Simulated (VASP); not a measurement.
# Si (R-3m) in VASP: notebook

The runs below take Si through single point, with PBE.

All numbers are computed with VASP 6.6.1; they aren't measurements. Logs are shortened: lines on timing, memory, paths and dates and some standing lists are left out, and cuts for length are marked.

## 1. The cell of the first run

The structure is trigonal, space group R-3m (No. 166). Conventional cell: a = 3.868 Å, b = 3.868 Å, c = 18.948 Å, α = 90.00°, β = 90.00°, γ = 120.00°. Within 3.1 Å of Si (site symmetry 3m) lie 4 Si at 2.37 to 2.52 Å. Within 2.9 Å of Si (site symmetry 3m) lie 4 Si at 2.22 to 2.37 Å.

## 2. Single point, PBE (mode 7 (399.3 1/cm) frozen in, largest displacement +0.075 Å)

INCAR reads:

```
SYSTEM = Si
ALGO = Normal
EDIFF = 1E-6
ENCUT = 500
GGA = PE
GGA_COMPAT = .False.
ISIF = 2
ISMEAR = 0
ISYM = 0
LASPH = .True.
LCHARG = .True.
LELF = .True.
LREAL = .False.
LVHAR = .True.
LWAVE = .False.
NBANDS = 16
NELM = 120
PREC = Accurate
SIGMA = 0.05
```

KPOINTS reads:

```
k-points
0
Gamma
  12 12 8
  0 0 0
```

POSCAR reads:

```
Si
1.0
    0.0000000000     -2.7348811941     -2.7348811941
   -2.7348811941      0.0000000000     -2.7348811941
    2.7348811941      2.7348811941     -5.4697623882
Si
4
Direct
    0.7460417495      0.7460417495      0.7618747215
    0.2539582505      0.2539582505      0.2381252785
    0.3710417495      0.3710417495      0.8868747215
    0.8789582505      0.8789582505      0.3631252785
```

Potentials or basis: VASP PAW PBE potentials, release 64 (Si).

Run with:

```
cat potpaw_PBE.64/Si/POTCAR > POTCAR
mpirun -np 1 vasp_std > vasp.out
```

OUTCAR:

```text
SYSTEM = Si
   EDIFF = 1E-6
   ENCUT = 500
   GGA = PE
   ISIF = 2
   ISMEAR = 0
   ISYM = 0
   LASPH = .True.
   LREAL = .False.
   NELM = 120
   PREC = Accurate

 ion  position               nearest neighbor table
   1  0.746  0.746  0.762-   3 2.37   3 2.37   3 2.37   4 2.52
   2  0.254  0.254  0.238-   3 2.22   4 2.37   4 2.37   4 2.37
   3  0.371  0.371  0.887-   2 2.22   1 2.37   1 2.37   1 2.37
   4  0.879  0.879  0.363-   2 2.37   2 2.37   2 2.37   1 2.52

IMPORTANT INFORMATION: All symmetrisations will be switched off!
NOSYMM: (Re-)initialisation of all symmetry stuff for point group C_1.

----------------------------------------------------------------------------------------

                                     Primitive cell

  volume of cell :      81.8230

  direct lattice vectors                    reciprocal lattice vectors
     0.000000000 -2.734881194 -2.734881194     0.091411649 -0.274234947 -0.091411649
    -2.734881194  0.000000000 -2.734881194    -0.274234947  0.091411649 -0.091411649
     2.734881194  2.734881194 -5.469762388     0.091411649  0.091411649 -0.091411649

  length of vectors
     3.867706076  3.867706076  6.699063433     0.303178141  0.303178141  0.158329621

  position of ions in fractional coordinates (direct lattice)
     0.746041750  0.746041750  0.761874721
     0.253958250  0.253958250  0.238125279
     0.371041750  0.371041750  0.886874721
     0.878958250  0.878958250  0.363125279

  ion indices of the primitive-cell ions
   primitive index   ion index
                 1           1
                 2           2
                 3           3
                 4           4

----------------------------------------------------------------------------------------

 KPOINTS: k-points

Automatic generation of k-mesh.
 Grid dimensions read from file:
 generate k-points for:   12   12    8

 Generating k-lattice:

  Cartesian coordinates                     Fractional coordinates (reciprocal lattice)
     0.007617637 -0.022852912 -0.007617637     0.083333333  0.000000000 -0.000000000
    -0.022852912  0.007617637 -0.007617637     0.000000000  0.083333333 -0.000000000
     0.011426456  0.011426456 -0.011426456     0.000000000  0.000000000  0.125000000

  Length of vectors
     0.025264845  0.025264845  0.019791203

  Shift w.r.t. Gamma in fractional coordinates (k-lattice)
     0.000000000  0.000000000  0.000000000

 -----------------------------------------------------------------------------
|                                                                             |
|           W    W    AA    RRRRR   N    N  II  N    N   GGGG   !!!           |
|           W    W   A  A   R    R  NN   N  II  NN   N  G    G  !!!           |
|           W    W  A    A  R    R  N N  N  II  N N  N  G       !!!           |
|           W WW W  AAAAAA  RRRRR   N  N N  II  N  N N  G  GGG   !            |
|           WW  WW  A    A  R   R   N   NN  II  N   NN  G    G                |
|           W    W  A    A  R    R  N    N  II  N    N   GGGG   !!!           |
|                                                                             |
|     Your reciprocal lattice and k-lattice belong to different lattice       |
|     classes:                                                                |
|                                                                             |
|        The reciprocal lattice is rhombohedral (trigonal),                   |
|        whereas your k-lattice is base-centered monoclinic.                  |
|                                                                             |
|     Results are often still useful ...                                      |
|                                                                             |
 -----------------------------------------------------------------------------

 WARNING: IBZKPT: internal override: KBLOWUP is changed to .FALSE.
      ... skipping the blow-up phase ...

 Subroutine IBZKPT returns following result:
 ===========================================

 Found    580 irreducible k-points:

 Following reciprocal coordinates:
            Coordinates               Weight
  0.000000  0.000000  0.000000      1.000000
  0.083333  0.000000  0.000000      2.000000
  0.166667  0.000000  0.000000      2.000000
  0.250000  0.000000  0.000000      2.000000
  0.333333  0.000000 -0.000000      2.000000
  0.416667  0.000000 -0.000000      2.000000
[... 16 lines left out ...]
  0.250000  0.166667 -0.000000      2.000000
  0.333333  0.166667 -0.000000      2.000000
 [... further k-points ...]
   k-points           NKPTS =    580   k-points in BZ     NKDIM =    580   number of bands    NBANDS=     16
   number of dos      NEDOS =    301   number of ions     NIONS =      4
   total plane-waves  NPLWV =  39200
   dimension x,y,z NGX =    28 NGY =   28 NGZ =   50
   dimension x,y,z NGXF=    56 NGYF=   56 NGZF=  100
   ions per type =               4
   NGX,Y,Z   is equivalent  to a cutoff of  12.04, 12.04, 12.41 a.u.
   NGXF,Y,Z  is equivalent  to a cutoff of  24.07, 24.07, 24.82 a.u.
 SYSTEM =  Si
   PREC   = accura    normal or accurate (medium, high low for compatibility)
   ISTART =      0    job   : 0-new  1-cont  2-samecut
   ICHARG =      2    charge: 1-file 2-atom 10-const
   ISPIN  =      1    spin polarized calculation?
   LNONCOLLINEAR =      F non collinear calculations
   LSORBIT =      F    spin-orbit coupling
   LASPH  =      T    aspherical Exc in radial PAW
   ENCUT  =  500.0 eV  36.75 Ry    6.06 a.u.   7.05  7.05 12.21*2*pi/ulx,y,z
   NELM   =    120;   NELMIN=  2; NELMDL= -5     # of ELM steps
   EDIFF  = 0.1E-05   stopping-criterion for ELM
   LREAL  =      F    real-space projection
   EDIFFG = 0.1E-04   stopping-criterion for IOM
   NSW    =      0    number of steps for IOM
   IBRION =     -1    ionic relax: 0-MD 1-quasi-New 2-CG
   NFREE  =      0    steps in history (QN), initial steepest desc. (CG)
   ISIF   =      2    stress and relaxation
   ISYM   =      0    0-nonsym 1-usesym 2-fastsym
   POTIM  = 0.5000    time-step for ionic-motion
   TEBEG  =    0.0;   TEEND  =   0.0 temperature during run
   PSTRESS=    0.0 pullay stress
   NELECT =      16.0000    total number of electrons
   NUPDOWN=      -1.0000    fix difference up-down
   EMIN   =  10.00;   EMAX   =-10.00  energy-range for DOS
   EFERMI =   0.00;   METHOD = LEGACY
   ISMEAR =     0;   SIGMA  =   0.05  broadening in eV -4-tet -1-fermi 0-gaus
   EFERMI_NEDOS =   21; number of points for ismear=-14 and -15
   IALGO  =     38    algorithm
   IMIX   =      4    mixing-type and parameters
     AMIX     =   0.40;   BMIX     =  1.00
     AMIX_MAG =   1.60;   BMIX_MAG =  1.00
  volume/ion in A,a.u.               =      20.46       138.04
  Fermi-wavevector in a.u.,A,eV,Ry     =   0.950218  1.795651 12.284882  0.902913
  Thomas-Fermi vector in A             =   2.078574
   LORBIT       =      0    0 simple, 1 ext, 2 COOP (PROOUT), +10 PAW based schemes
   GGA     = PE    functional components
   LHFCALC =     F    Hartree Fock is set to
   AEXX    =    0.0000 exact exchange contribution
   IVDW    =     0    specifies the selected vdW correction
   LEPSILON=     F    determine dielectric tensor
   LRPA    =     F    only Hartree local field effects (RPA)
 non-spin polarized calculation
 Gauss-broadening in eV      SIGMA  =   0.05
  energy-cutoff  :      500.00
  volume of cell :       81.82
 maximum number of plane-waves:      2093
   NGX = 15   NGY = 15   NGZ = 25

 number of electron      16.0000000 magnetization

 Free energy of the ion-electron system (eV)
  ---------------------------------------------------
  ext. energy  EPLUGINS =         0.00000000
  ---------------------------------------------------
  free energy    TOTEN  =       -21.51023472 eV

  energy without entropy =      -21.51023472  energy(sigma->0) =      -21.51023472

 E-fermi :   5.8480     XC(G=0):  -9.3203

 val. band max:        5.6003833076   @ k =   0.0000   0.0000   0.0000
 cond. band min:       6.1678249684   @ k =  -0.4167  -0.4167   0.1250
 fundamental gap:      0.5674416608
 Fermi energy:         5.8479736074

 k-point     1 :       0.0000    0.0000    0.0000
  band No.  band energies     occupation
      1      -6.2632      2.00000
      2      -3.9215      2.00000
      3      -1.2515      2.00000
      4       4.3796      2.00000
      5       4.3796      2.00000
      6       5.5598      2.00000
[... 8 lines left out ...]
     15       8.9504      0.00000
     16      13.3086      0.00000

 k-point     2 :       0.0833    0.0000    0.0000
  band No.  band energies     occupation
      1      -6.1817      2.00000
      2      -3.8525      2.00000
      3      -1.1990      2.00000
      4       3.7367      2.00000
      5       4.2589      2.00000
      6       4.9280      2.00000
[... 8 lines left out ...]
     15       9.2986      0.00000
     16      12.8315      0.00000

 k-point     3 :       0.1667    0.0000    0.0000
  band No.  band energies     occupation
      1      -5.9391      2.00000
      2      -3.6501      2.00000
      3      -1.0685      2.00000
      4       2.6194      2.00000
      5       3.6907      2.00000
      6       3.9781      2.00000
[... 8 lines left out ...]
     15      10.3579      0.00000
     16      12.1872      0.00000

 k-point     4 :       0.2500    0.0000    0.0000
  band No.  band energies     occupation
      1      -5.5413      2.00000
      2      -3.3361      2.00000
      3      -0.9760      2.00000
      4       1.6612      2.00000
      5       2.4161      2.00000
      6       3.6714      2.00000
[... 8 lines left out ...]
     15      11.0731      0.00000
     16      12.4994      0.00000
[... 324 lines left out ...]
 k-point    22 :       0.1667    0.1667   -0.0000
  band No.  band energies     occupation
      1      -5.9131      2.00000
      2      -3.7563      2.00000
      3      -0.9180      2.00000
      4       2.7859      2.00000
      5       3.3035      2.00000
      6       3.8176      2.00000
[... 8 lines left out ...]
     15      10.8616      0.00000
     16      11.9830      0.00000

 k-point    23 :       0.2500    0.1667   -0.0000
  band No.  band energies     occupation
      1      -5.6617      2.00000
      2      -3.6019      2.00000
      3      -0.7908      2.00000
      4       2.2185      2.00000
      5       2.5114      2.00000
      6       3.4637      2.00000
[... 8 lines left out ...]
     15      11.1973      0.00000
     16      11.4744      0.00000

 k-point    24 :       0.3333    0.1667   -0.0000
  band No.  band energies     occupation
      1      -5.2584      2.00000
      2      -3.3321      2.00000
      3      -0.7832      2.00000
      4       1.6521      2.00000
      5       1.7619      2.00000
      6       3.0201      2.00000
[... 8 lines left out ...]
     15      10.5160      0.00000
     16      12.7366      0.00000

 [... further k-points ...]

------------------------ aborting loop because EDIFF is reached ----------------------------------------

  FORCE on cell =-STRESS in cart. coord.  units (eV):
  Direction    XX          YY          ZZ          XY          YZ          ZX
  --------------------------------------------------------------------------------------
  -------------------------------------------------------------------------------------
  Total        0.4571017      0.4571018      0.4571225      0.4593997     -0.4593757     -0.4593739
  in kB        8.9505158      8.9505163      8.9509229      8.9955129     -8.9950431     -8.9950079
  external PRESSURE =       8.9506517 kB  Pullay stress =       0.0000000 kB

 VOLUME and BASIS-vectors are now :
 -----------------------------------------------------------------------------
  energy-cutoff  :      500.00
  volume of cell :       81.82
      direct lattice vectors                 reciprocal lattice vectors
     0.000000000 -2.734881194 -2.734881194     0.091411649 -0.274234947 -0.091411649
    -2.734881194  0.000000000 -2.734881194    -0.274234947  0.091411649 -0.091411649
     2.734881194  2.734881194 -5.469762388     0.091411649  0.091411649 -0.091411649

 POSITION                                       TOTAL-FORCE (eV/Angst)
 -----------------------------------------------------------------------------------
      0.04330      0.04330     -8.24794        -0.546168     -0.546169      0.546158
     -0.04330     -0.04330     -2.69158         0.947618      0.947618     -0.947600
      1.41074      1.41074     -6.88050        -0.947591     -0.947590      0.947557
     -1.41074     -1.41074     -6.79390         0.546141      0.546141     -0.546114
 -----------------------------------------------------------------------------------
    total drift:                                0.000004      0.000004     -0.000002

  FREE ENERGIE OF THE ION-ELECTRON SYSTEM (eV)
  ---------------------------------------------------
  free  energy   TOTEN  =       -21.5102347215 eV

  energy  without entropy=      -21.5102347215  energy(sigma->0) =      -21.51023472
```

Run time: 6.3 min. Hardware: 1 thread of Intel Xeon 6975P-C, shared host; peak memory 0.57 GiB.

What came out:

| Property | Result |
| --- | --- |
| Free energy | -21.5102 eV |
| Pressure | 0.9 GPa |
| Largest force | 1.641 eV/Å |
| Band gap on the k mesh | 0.57 eV |

Forces on the atoms (eV/Å):
```
Si  -0.546 -0.546  0.546
Si   0.948  0.948 -0.948
Si  -0.948 -0.948  0.948
Si   0.546  0.546 -0.546
```

Stress tensor (GPa, compression positive):
```
 0.90  0.90 -0.90
 0.90  0.90 -0.90
-0.90 -0.90  0.90
```

Levels at points of the mesh, in eV from the valence-band top:
```tsv
k point	band 5	band 6	band 7	band 8	band 9	band 10	band 11	band 12
(0.00, 0.00, 0.00)	-1.22	-0.04	0.00	0.00	1.51	2.55	2.56	2.56
(0.50, 0.00, 0.00)	-3.53	-3.34	-2.38	-1.95	1.36	1.72	4.41	4.47
(0.00, 0.50, 0.00)	-3.53	-3.34	-2.38	-1.95	1.36	1.72	4.41	4.47
(0.50, 0.50, 0.00)	-2.83	-2.80	-1.17	-1.14	0.62	0.76	1.59	3.35
(0.00, 0.00, 0.50)	-0.94	-0.94	-0.59	-0.59	1.76	2.12	3.42	3.42
(0.50, 0.00, 0.50)	-2.83	-2.80	-1.17	-1.14	0.62	0.76	1.59	3.35
(0.00, 0.50, 0.50)	-2.83	-2.80	-1.17	-1.14	0.62	0.76	1.59	3.35
(0.50, 0.50, 0.50)	-3.53	-3.34	-2.38	-1.95	1.36	1.72	4.41	4.47
```

Caveat: the cell differs from its parent crystal (mode 7 (399.3 1/cm) frozen in, largest displacement +0.075 Å); forces of over 1 eV/Å act on the atoms, so gaps and moduli don't describe the material at rest. A k mesh can miss the band edges.

## 3. Single point, PBE (mode 7 (399.3 1/cm) frozen in, largest displacement +0.150 Å)

INCAR reads:

```
SYSTEM = Si
  PREC = Accurate
  ENCUT = 500
  EDIFF = 1E-6
  ISMEAR = 0
  SIGMA = 0.05
  LREAL = .False.
  LASPH = .True.
  NELM = 120
  ALGO = Normal
  ISIF = 2
  LWAVE = .False.
  LCHARG = .True.
  GGA = PE
  LELF = .True.
  LVHAR = .True.
  ISYM = 0
  NBANDS = 16
  GGA_COMPAT = .False.
```

KPOINTS reads:

```
Automatic mesh
0
Gamma
  12 12 8
  0 0 0
```

POSCAR reads:

```
Si
1.0
    0.0000000000     -2.7348811941     -2.7348811941
   -2.7348811941      0.0000000000     -2.7348811941
    2.7348811941      2.7348811941     -5.4697623882
Si
4
Direct
    0.7420834990      0.7420834990      0.7737494431
    0.2579165010      0.2579165010      0.2262505569
    0.3670834990      0.3670834990      0.8987494431
    0.8829165010      0.8829165010      0.3512505569
```

Potentials or basis: VASP PAW PBE potentials, release 64 (Si).

Run with:

```
cat potpaw_PBE.64/Si/POTCAR > POTCAR
mpirun -np 1 vasp_std > vasp.out
```

Run time: 6 min. Hardware: 1 thread of AMD EPYC 9R45 (Zen 5), shared host; peak memory 0.54 GiB.

Results (log left out):

- Free energy: -20.8859 eV
- Pressure: 3.9 GPa
- Largest force: 4.451 eV/Å
- Band gap on the k mesh: 0.35 eV, indirect (least direct gap 1.39 eV)

Forces on the atoms (eV/Å):
```
Si  -0.857 -0.857  0.857
Si   2.570  2.570 -2.570
Si  -2.569 -2.569  2.569
Si   0.857  0.857 -0.857
```

Stress tensor (GPa, compression positive):
```
 3.88  3.74 -3.74
 3.74  3.88 -3.74
-3.74 -3.74  3.88
```

Levels at points of the mesh, in eV from the valence-band top:
```csv
k point,band 4,band 5,band 6,band 7,band 8,band 9,band 10,band 11,band 12,band 13
"(0.00, 0.00, 0.00)",-1.35,-1.35,-0.14,0.00,0.00,1.62,2.54,2.56,2.56,3.05
"(0.50, 0.00, 0.00)",-6.29,-3.55,-3.19,-2.64,-1.76,1.17,1.89,4.35,4.52,4.90
"(0.00, 0.50, 0.00)",-6.29,-3.55,-3.19,-2.64,-1.76,1.17,1.89,4.35,4.52,4.90
"(0.50, 0.50, 0.00)",-6.76,-2.94,-2.82,-1.13,-1.03,0.35,0.77,1.83,3.35,3.48
"(0.00, 0.00, 0.50)",-3.08,-1.17,-1.17,-0.47,-0.47,1.54,2.26,3.35,3.35,3.56
"(0.50, 0.00, 0.50)",-6.76,-2.94,-2.82,-1.13,-1.03,0.35,0.77,1.83,3.35,3.48
"(0.00, 0.50, 0.50)",-6.76,-2.94,-2.82,-1.13,-1.03,0.35,0.77,1.83,3.35,3.48
"(0.50, 0.50, 0.50)",-6.29,-3.55,-3.19,-2.64,-1.76,1.17,1.89,4.35,4.52,4.90
```

Caveat: the cell differs from its parent crystal (mode 7 (399.3 1/cm) frozen in, largest displacement +0.150 Å); forces of over 1 eV/Å act on the atoms, so gaps and moduli don't describe the material at rest. A k mesh can miss the band edges.
